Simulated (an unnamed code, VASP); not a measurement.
## CuBiSeO: VASP beside the unnamed code

Aim: how closely do two programs agree when they are given the same cell, functional and k mesh? The cell comes out of the VASP series on this material, whose earlier steps may have relaxed, scaled or displaced it; both programs get it as it stands.

Calculated with the unnamed code; plane waves, with VASP 6.6.1 beside it; band structure at LDA, spin-orbit coupling.

### Step 1. Starting point

It takes space group P4/nmm (No. 129, tetragonal). The conventional cell has a = 3.950 Å, b = 3.950 Å, c = 9.068 Å, α = 90.00°, β = 90.00°, γ = 90.00°. Nearest to Cu lie 4 Se at 2.49 Å. Nearest to Bi lie 4 O at 2.33 Å and 4 Se at 3.31 Å. Nearest to Se lie 4 Cu at 2.49 Å and 4 Bi at 3.31 Å. Nearest to O lie 4 Bi at 2.33 Å. Farther neighbours and most contacts between anions are not listed.

### Step 2. The unnamed code: band structure, LDA, spin-orbit coupling

The unnamed code runs on its fully relativistic PAW (standard-fr) files.

Levels along a path test the potential and the projectors away from the mesh points.

Input file input.yaml:

```yaml
crystal:
  lattice:
    - [3.949713, 0.0, 0.0]
    - [0.0, 3.949713, 0.0]
    - [0.0, 0.0, 9.067505]
  atoms:
    - { symbol: Cu, position: [0.0, 0.0, 0.5] }
    - { symbol: Cu, position: [0.5, 0.5, 0.5] }
    - { symbol: Bi, position: [0.0, 0.5, 0.8627160189] }
    - { symbol: Bi, position: [0.5, 0.0, 0.1372839811] }
    - { symbol: Se, position: [0.5, 0.0, 0.6677103666] }
    - { symbol: Se, position: [0.0, 0.5, 0.3322896334] }
    - { symbol: O, position: [0.5, 0.5, 0.0] }
    - { symbol: O, position: [0.0, 0.0, 0.0] }
hamiltonian:
  xc: lda
  pseudopotentials: { kind: paw_fr }
magnetization:
  noncollinear: true
  spin_orbit: true
kpoints:
  mp_grid: { grid: [8, 8, 4] }
  band_path:
    path:
      - [0.0, 0.0, 0.0]
      - [0.0, 0.13333, 0.0]
      - [0.0, 0.3, 0.0]
      - [0.0, 0.46667, 0.0]
      - [0.1, 0.5, 0.0]
      - [0.26667, 0.5, 0.0]
      - [0.43333, 0.5, 0.0]
      - [0.43333, 0.43333, 0.0]
      - [0.26667, 0.26667, 0.0]
      - [0.1, 0.1, 0.0]
      - [0.0, 0.0, 0.03333]
      - [0.0, 0.0, 0.2]
      - [0.0, 0.0, 0.36667]
      - [0.0, 0.0, 0.5]
      - [0.0, 0.16667, 0.5]
      - [0.0, 0.3, 0.5]
      - [0.0, 0.46667, 0.5]
      - [0.1, 0.5, 0.5]
      - [0.26667, 0.5, 0.5]
      - [0.43333, 0.5, 0.5]
      - [0.43333, 0.43333, 0.5]
      - [0.26667, 0.26667, 0.5]
      - [0.1, 0.1, 0.5]
      - [0.0, 0.5, 0.03333]
      - [0.0, 0.5, 0.2]
      - [0.0, 0.5, 0.36667]
      - [0.5, 0.5, 0.0]
      - [0.5, 0.5, 0.16667]
      - [0.5, 0.5, 0.33333]
      - [0.5, 0.5, 0.5]
    npoints: 1
scf:
  occupations: { method: gaussian, width: 0.02 }
  n_extra_bands: 20
output:
  forces: true
  stress: true
  eigenvalues: true
```

The run is started by

```
dft run input.yaml --threads 4 --pin off --max-ram 9216MiB --backend cpu --events-out ev --progress --plain --runs-dir out
```

Numbers of over 12 decimals in the logs are rounded to 6 here.

The log of the run:

```text
scf.n_extra_bands = 20 over 112 filled bands (N_el = 112.0): the run solves 132 bands
Engine: dft, aarch64-unknown-linux-gnu
Pseudopotentials: kind: paw_fr
Pseudopotential: Cu, paw_fr, valence charge 19, recommended cutoff 420 eV (normal), Cu.paw#standard-fr
Pseudopotential: Bi, paw_fr, valence charge 15, recommended cutoff 420 eV (normal), Bi.paw#standard-fr
Pseudopotential: Se, paw_fr, valence charge 16, recommended cutoff 420 eV (normal), Se.paw#standard-fr
Pseudopotential: O, paw_fr, valence charge 6, recommended cutoff 420 eV (normal), O.paw#standard-fr
Functional definition: SPW92
  exchange = slater_x
  correlation = pw_c
non-collinear run that drives no moment, with spin-orbit: no starting moment large enough to seed its density (crystal.atoms[].spin), no starting occupations that ask for one, no magnetisation constraint and no magnetic field, so the semilocal B_xc is pinned to zero
Crystal: 8 atoms, lattice volume = 141.455 Å³
Basis set: ecut = 420 eV, 2767 PW (Γ)
Bands: 132, of which v1, the nominal top of the filled ones, is band 112 counted from 1 (111 counted from 0)
Symmetry: 16 space group operations + 16 with time reversal
Magnetic group: BNS 129.412 (UNI 1072), of the structure as read, at distance tolerance 5.2e-5 Å
k-points: 45 of 256
Projection manifold: j_resolved (fully-relativistic pseudo-atomic orbitals)
Non-local potential: Cu, projectors of the file, l = 0: 3, l = 1: 4, l = 2: 6, l = 3: 2
Non-local potential: Bi, projectors of the file, l = 0: 2, l = 1: 4, l = 2: 4, l = 3: 4
Non-local potential: Se, projectors of the file, l = 0: 2, l = 1: 4, l = 2: 6, l = 3: 2
Non-local potential: O, projectors of the file, l = 0: 2, l = 1: 4, l = 2: 2
PAW form: soft (Blöchl's): semilocal exchange-correlation on the pseudo side does not see the compensation charge
PAW frozen core: Cu, regenerated for the run's functional, and the local potential with it (the file was generated under x = pbe(κ = 0.804, μ = 0.219515), c = pbe(β = 0.066725))
PAW frozen core: Bi, regenerated for the run's functional, and the local potential with it (the file was generated under x = pbe(κ = 0.804, μ = 0.219515), c = pbe(β = 0.066725))
PAW frozen core: Se, regenerated for the run's functional, and the local potential with it (the file was generated under x = pbe(κ = 0.804, μ = 0.219515), c = pbe(β = 0.066725))
PAW frozen core: O, regenerated for the run's functional, and the local potential with it (the file was generated under x = pbe(κ = 0.804, μ = 0.219515), c = pbe(β = 0.066725))
PAW one-centre angular grid: Cu, 590 points (default); XC on 64 Gauss nodes
PAW one-centre angular grid: Bi, 590 points (default); XC on 64 Gauss nodes
PAW one-centre angular grid: Se, 590 points (default); XC on 64 Gauss nodes
PAW one-centre angular grid: O, 110 points (default); XC on 64 Gauss nodes
Initial density: superposition of atomic densities (chi_scale 0.1, normalization cell, long waves 70 % of neutral atoms (reshape's long-wave potential 1.70 eV rms, cloud 2.68 Å wide))
Initial wavefunctions: pseudopotential atomic-orbital guess
Functional: x = slater, c = lda
SCF iter   1: F=—  HF=-49248.463027 eV  |F-HF|=—  |Δ(HF+E_count)|=         —  Δρ=1.00e-1  dr2=5.77e1  dr2_m=0.00e0 (ungated)  ethr=3.10e-3  |M|=0.00e0 ∫|m|=0.00e0 μB  |m|>n=0.0e0 m-floor=0.0e0 τ_xc=0.0e0  β_m=0.30  ⟨swp⟩=6.9  Hψ=13680  notcnv=0  defer=80
preconditioner: auto → Resta (q_TF=auto, 2.624 Å⁻¹)  ε∞=4.8  [insulator: Δε(μ)=0.027 eV  Ē_g=14.033 eV  σ=0.020 eV  W_gap=0.63  n_scr=46 (ndim 8)  ℏωp=27.2 eV  f_vac=0.000  D(μ)=1.54/eV (n_scr^D=4)  ε∞_Penn≈4.8]
spin=Noncollinear: Resta preconditioning applied to the charge; magnetization (m_x, m_y, m_z) channels mix plain (no charge-response kernel on spin).
SCF iter   2: F=—  HF=-49242.189541 eV  |F-HF|=—  |Δ(HF+E_count)|=    6.27e0  Δρ=3.93e-2  dr2=8.46e0  dr2_m=0.00e0 (ungated)  ethr=3.10e-3  |M|=0.00e0 ∫|m|=0.00e0 μB  |m|>n=0.0e0 m-floor=0.0e0 τ_xc=0.0e0  β_m=0.33  ⟨swp⟩=3.0  Hψ=5390  notcnv=0  defer=660
SCF iter   3: F=—  HF=-49240.819457 eV  |F-HF|=—  |Δ(HF+E_count)|=    1.37e0  Δρ=1.92e-2  dr2=2.46e0  dr2_m=0.00e0 (ungated)  ethr=3.10e-3  |M|=0.00e0 ∫|m|=0.00e0 μB  |m|>n=0.0e0 m-floor=0.0e0 τ_xc=0.0e0  β_m=0.42  ⟨swp⟩=2.0  Hψ=4166  notcnv=0  defer=696
SCF iter   4: F=—  HF=-49240.555935 eV  |F-HF|=—  |Δ(HF+E_count)|=   2.64e-1  Δρ=2.56e-2  dr2=9.80e-1  dr2_m=0.00e0 (ungated)  ethr=2.19e-3  |M|=0.00e0 ∫|m|=0.00e0 μB  |m|>n=0.0e0 m-floor=0.0e0 τ_xc=0.0e0  β_m=0.43  ⟨swp⟩=2.8  Hψ=3700  notcnv=0  defer=696
SCF iter   5: F=—  HF=-49240.485279 eV  |F-HF|=—  |Δ(HF+E_count)|=   7.07e-2  Δρ=5.33e-3  dr2=3.95e-2  dr2_m=0.00e0 (ungated)  ethr=8.75e-4  |M|=0.00e0 ∫|m|=0.00e0 μB  |m|>n=0.0e0 m-floor=0.0e0 τ_xc=0.0e0  β_m=0.48  ⟨swp⟩=2.1  Hψ=3896  notcnv=0  defer=692
SCF iter   6: F=—  HF=-49240.481372 eV  |F-HF|=—  |Δ(HF+E_count)|=   3.91e-3  Δρ=3.76e-3  dr2=6.08e-2  dr2_m=0.00e0 (ungated)  ethr=3.52e-5  |M|=0.00e0 ∫|m|=0.00e0 μB  |m|>n=0.0e0 m-floor=0.0e0 τ_xc=0.0e0  β_m=0.55  ⟨swp⟩=2.6  Hψ=3940  notcnv=0  defer=692
SCF iter   7: F=—  HF=-49240.473976 eV  |F-HF|=—  |Δ(HF+E_count)|=   7.40e-3  Δρ=1.60e-3  dr2=3.38e-3  dr2_m=0.00e0 (ungated)  ethr=3.52e-5  |M|=0.00e0 ∫|m|=0.00e0 μB  |m|>n=0.0e0 m-floor=0.0e0 τ_xc=0.0e0  β_m=0.71  ⟨swp⟩=2.4  Hψ=3290  notcnv=0  defer=692
SCF iter   8: F=—  HF=-49240.474269 eV  |F-HF|=—  |Δ(HF+E_count)|=   2.93e-4  Δρ=9.91e-4  dr2=1.81e-3  dr2_m=0.00e0 (ungated)  ethr=3.01e-6  |M|=0.00e0 ∫|m|=0.00e0 μB  |m|>n=0.0e0 m-floor=0.0e0 τ_xc=0.0e0  β_m=0.78  ⟨swp⟩=2.2  Hψ=3428  notcnv=0  defer=692
SCF iter   9: F=—  HF=-49240.474136 eV  |F-HF|=—  |Δ(HF+E_count)|=   1.33e-4  Δρ=1.24e-4  dr2=5.19e-5  dr2_m=0.00e0 (ungated)  ethr=1.62e-6  |M|=0.00e0 ∫|m|=0.00e0 μB  |m|>n=0.0e0 m-floor=0.0e0 τ_xc=0.0e0  β_m=0.73  ⟨swp⟩=2.0  Hψ=3017  notcnv=0  defer=692
SCF iter  10: F=—  HF=-49240.474333 eV  |F-HF|=—  |Δ(HF+E_count)|=   1.98e-4  Δρ=7.43e-5  dr2=6.57e-6  dr2_m=0.00e0 (ungated)  ethr=4.64e-8  |M|=0.00e0 ∫|m|=0.00e0 μB  |m|>n=0.0e0 m-floor=0.0e0 τ_xc=0.0e0  β_m=0.87  ⟨swp⟩=2.0  Hψ=4987  notcnv=0  defer=692
SCF iter  11: F=—  HF=-49240.474334 eV  |F-HF|=—  |Δ(HF+E_count)|=   8.74e-7  Δρ=2.40e-5  dr2=1.20e-6  dr2_m=0.00e0 (ungated)  ethr=5.87e-9  |M|=0.00e0 ∫|m|=0.00e0 μB  |m|>n=0.0e0 m-floor=0.0e0 τ_xc=0.0e0  β_m=0.81  ⟨swp⟩=2.0  Hψ=3476  notcnv=0  defer=692
SCF iter  12: F=—  HF=-49240.474334 eV  |F-HF|=—  |Δ(HF+E_count)|=   7.57e-8  Δρ=1.47e-5  dr2=3.01e-7  dr2_m=0.00e0 (ungated)  ethr=1.08e-9  |M|=0.00e0 ∫|m|=0.00e0 μB  |m|>n=0.0e0 m-floor=0.0e0 τ_xc=0.0e0  β_m=0.66  ⟨swp⟩=2.0  Hψ=3871  notcnv=0  defer=692
SCF iter  13: F=-49240.474334 eV  HF=-49240.474334 eV  |F-HF|=3.97e-8  |Δ(HF+E_count)|=   4.30e-8  Δρ=6.95e-6  dr2=5.53e-8  dr2_m=0.00e0 (ungated)  ethr=8.93e-11  |M|=0.00e0 ∫|m|=0.00e0 μB  |m|>n=0.0e0 m-floor=0.0e0 τ_xc=0.0e0  ⟨swp⟩=11.9  Hψ=14020  notcnv=0
SCF 1 converged in 13 iterations: F = -49240.474334 eV  dr2 = 5.53e-8
  greatest PAW one-centre occupation: 1.000 electrons in one spin orbital (limit 2), on the Cu atom at site 1 (counted from 0), in its partial waves of l = 0
NSCF: frozen V_eff on 30 k-points
SCF converged after 13 iterations
Magnetization: |M| = 0.0000 μB,  M = (+0.0000, +0.0000, +0.0000) μB
Absolute magnetization: 0.0000 μB (∫|m|)
  site 0: m = (+0.0000, +0.0000, +0.0000) μB, |m| = 0.0000 μB  (R = 1.03 Å)
  site 1: m = (+0.0000, +0.0000, +0.0000) μB, |m| = 0.0000 μB  (R = 1.03 Å)
  site 2: m = (+0.0000, +0.0000, +0.0000) μB, |m| = 0.0000 μB  (R = 0.96 Å)
  site 3: m = (+0.0000, +0.0000, +0.0000) μB, |m| = 0.0000 μB  (R = 0.96 Å)
  site 4: m = (+0.0000, +0.0000, +0.0000) μB, |m| = 0.0000 μB  (R = 1.03 Å)
  site 5: m = (+0.0000, +0.0000, +0.0000) μB, |m| = 0.0000 μB  (R = 1.03 Å)
  site 6: m = (+0.0000, +0.0000, +0.0000) μB, |m| = 0.0000 μB  (R = 0.96 Å)
  site 7: m = (+0.0000, +0.0000, +0.0000) μB, |m| = 0.0000 μB  (R = 0.96 Å)
Free energy (F): -49240.474334 eV
Harris-Foulkes:  -49240.474334 eV  (|F-HF|=3.97e-8)
Internal energy: -49240.474031 eV  (E = F + TS)
E sigma→0 (E₀):  -49240.474183 eV
Entropy (-TS):   -0.000303 eV (-0.038 meV/atom)
Fermi energy:    11.619292 eV
--- Per-component energies (eV) ---
  E_band       = -1702.321542
  E_kinetic    = 1792.700077
  E_local      = -20215.512267  (includes V_loc(G=0)·N_el)
  E_nonlocal   = 863.912639
  E_hartree    = 8959.754581
  E_xc         = -831.743017
  E_vxc        = -903.611187  (∫ρ·V_xc dr)
  E_paw        = -27937.306212  (= ΣΔE_a)
  E_vpaw       = -1159.294797  (= ΣTr[D̂ρ^β])
  E_aug_tail   = 0.003009  (compensation charges beyond the density's cutoff)
  E_ewald      = -11877.881013
  E_core_change = 5.598172  (= ΣΔE_core)
  E_smearing   = -0.000303  (= −TS)
  E_closure    = 0.000000  (closes the sum)
  Σ components = -49240.474334   (vs F -49240.474334, Δ=0.00e0)
--- Forces (eV/Å), atoms counted from 1 ---
  atom   1  Cu     0.00000000     0.00000000    -0.00000000
  atom   2  Cu     0.00000000     0.00000000     0.00000000
  atom   3  Bi     0.00000000     0.00000000     0.08568467
  atom   4  Bi     0.00000000     0.00000000    -0.08568467
  atom   5  Se     0.00000000     0.00000000    -0.18895789
  atom   6  Se     0.00000000     0.00000000     0.18895789
  atom   7  O      0.00000000     0.00000000     0.00000000
  atom   8  O      0.00000000     0.00000000    -0.00000000
  max |Σ_I F_I| component: 1.39e-17 eV/Å
--- Stress (GPa, compression-positive) ---
       -5.782032       0.000000       0.000000
        0.000000      -5.782032       0.000000
        0.000000       0.000000      -4.864639
  P = ⅓ Tr σ = -5.4762 GPa (-54.762 kbar)
--- Band table (eV; the first three rows and the last of 45) ---
  k-point 0: bands = [... 108 lower, 11.1497, 11.1497, 11.4319, 11.4319, 11.5801, 11.5801, 12.1781, 12.1781, ... 16 higher]
  k-point 1: bands = [... 108 lower, 11.2332, 11.2332, 11.5554, 11.5554, 11.6205, 11.6205, 11.9240, 11.9240, ... 16 higher]
  k-point 2: bands = [... 108 lower, 11.3515, 11.3515, 11.3969, 11.3969, 11.6824, 11.6824, 11.8373, 11.8373, ... 16 higher]
  k-point 44: bands = [... 108 lower, 10.4649, 10.4649, 10.4649, 10.4649, 12.6382, 12.6382, 12.6382, 12.6382, ... 16 higher]
```

Wall time 99 s (4 threads of Arm Neoverse V2, shared host); peak memory 2.1 GiB; 6.5 min of CPU time.

In the SCF lines HF is the Harris–Foulkes energy and dr2 the Hartree energy of the density residual, in eV; the loop may stop once dr2 is under the threshold and the program's other checks hold. Hψ counts applications of the Hamiltonian.

[end of part 1 of 2]

[Lines on the potential files, build, host, timing and source positions are cut from VASP's logs without a mark.]

[Logs are printed without paths, hosts, clocks, repeated set-up lines and the standing remarks that a program may print on its own settings, such as how far it seeks lower states.]

[Hosts, paths, dates, database ids (printed as entryN), source tags and the programs' standing remarks are cut or masked in the printed files.]
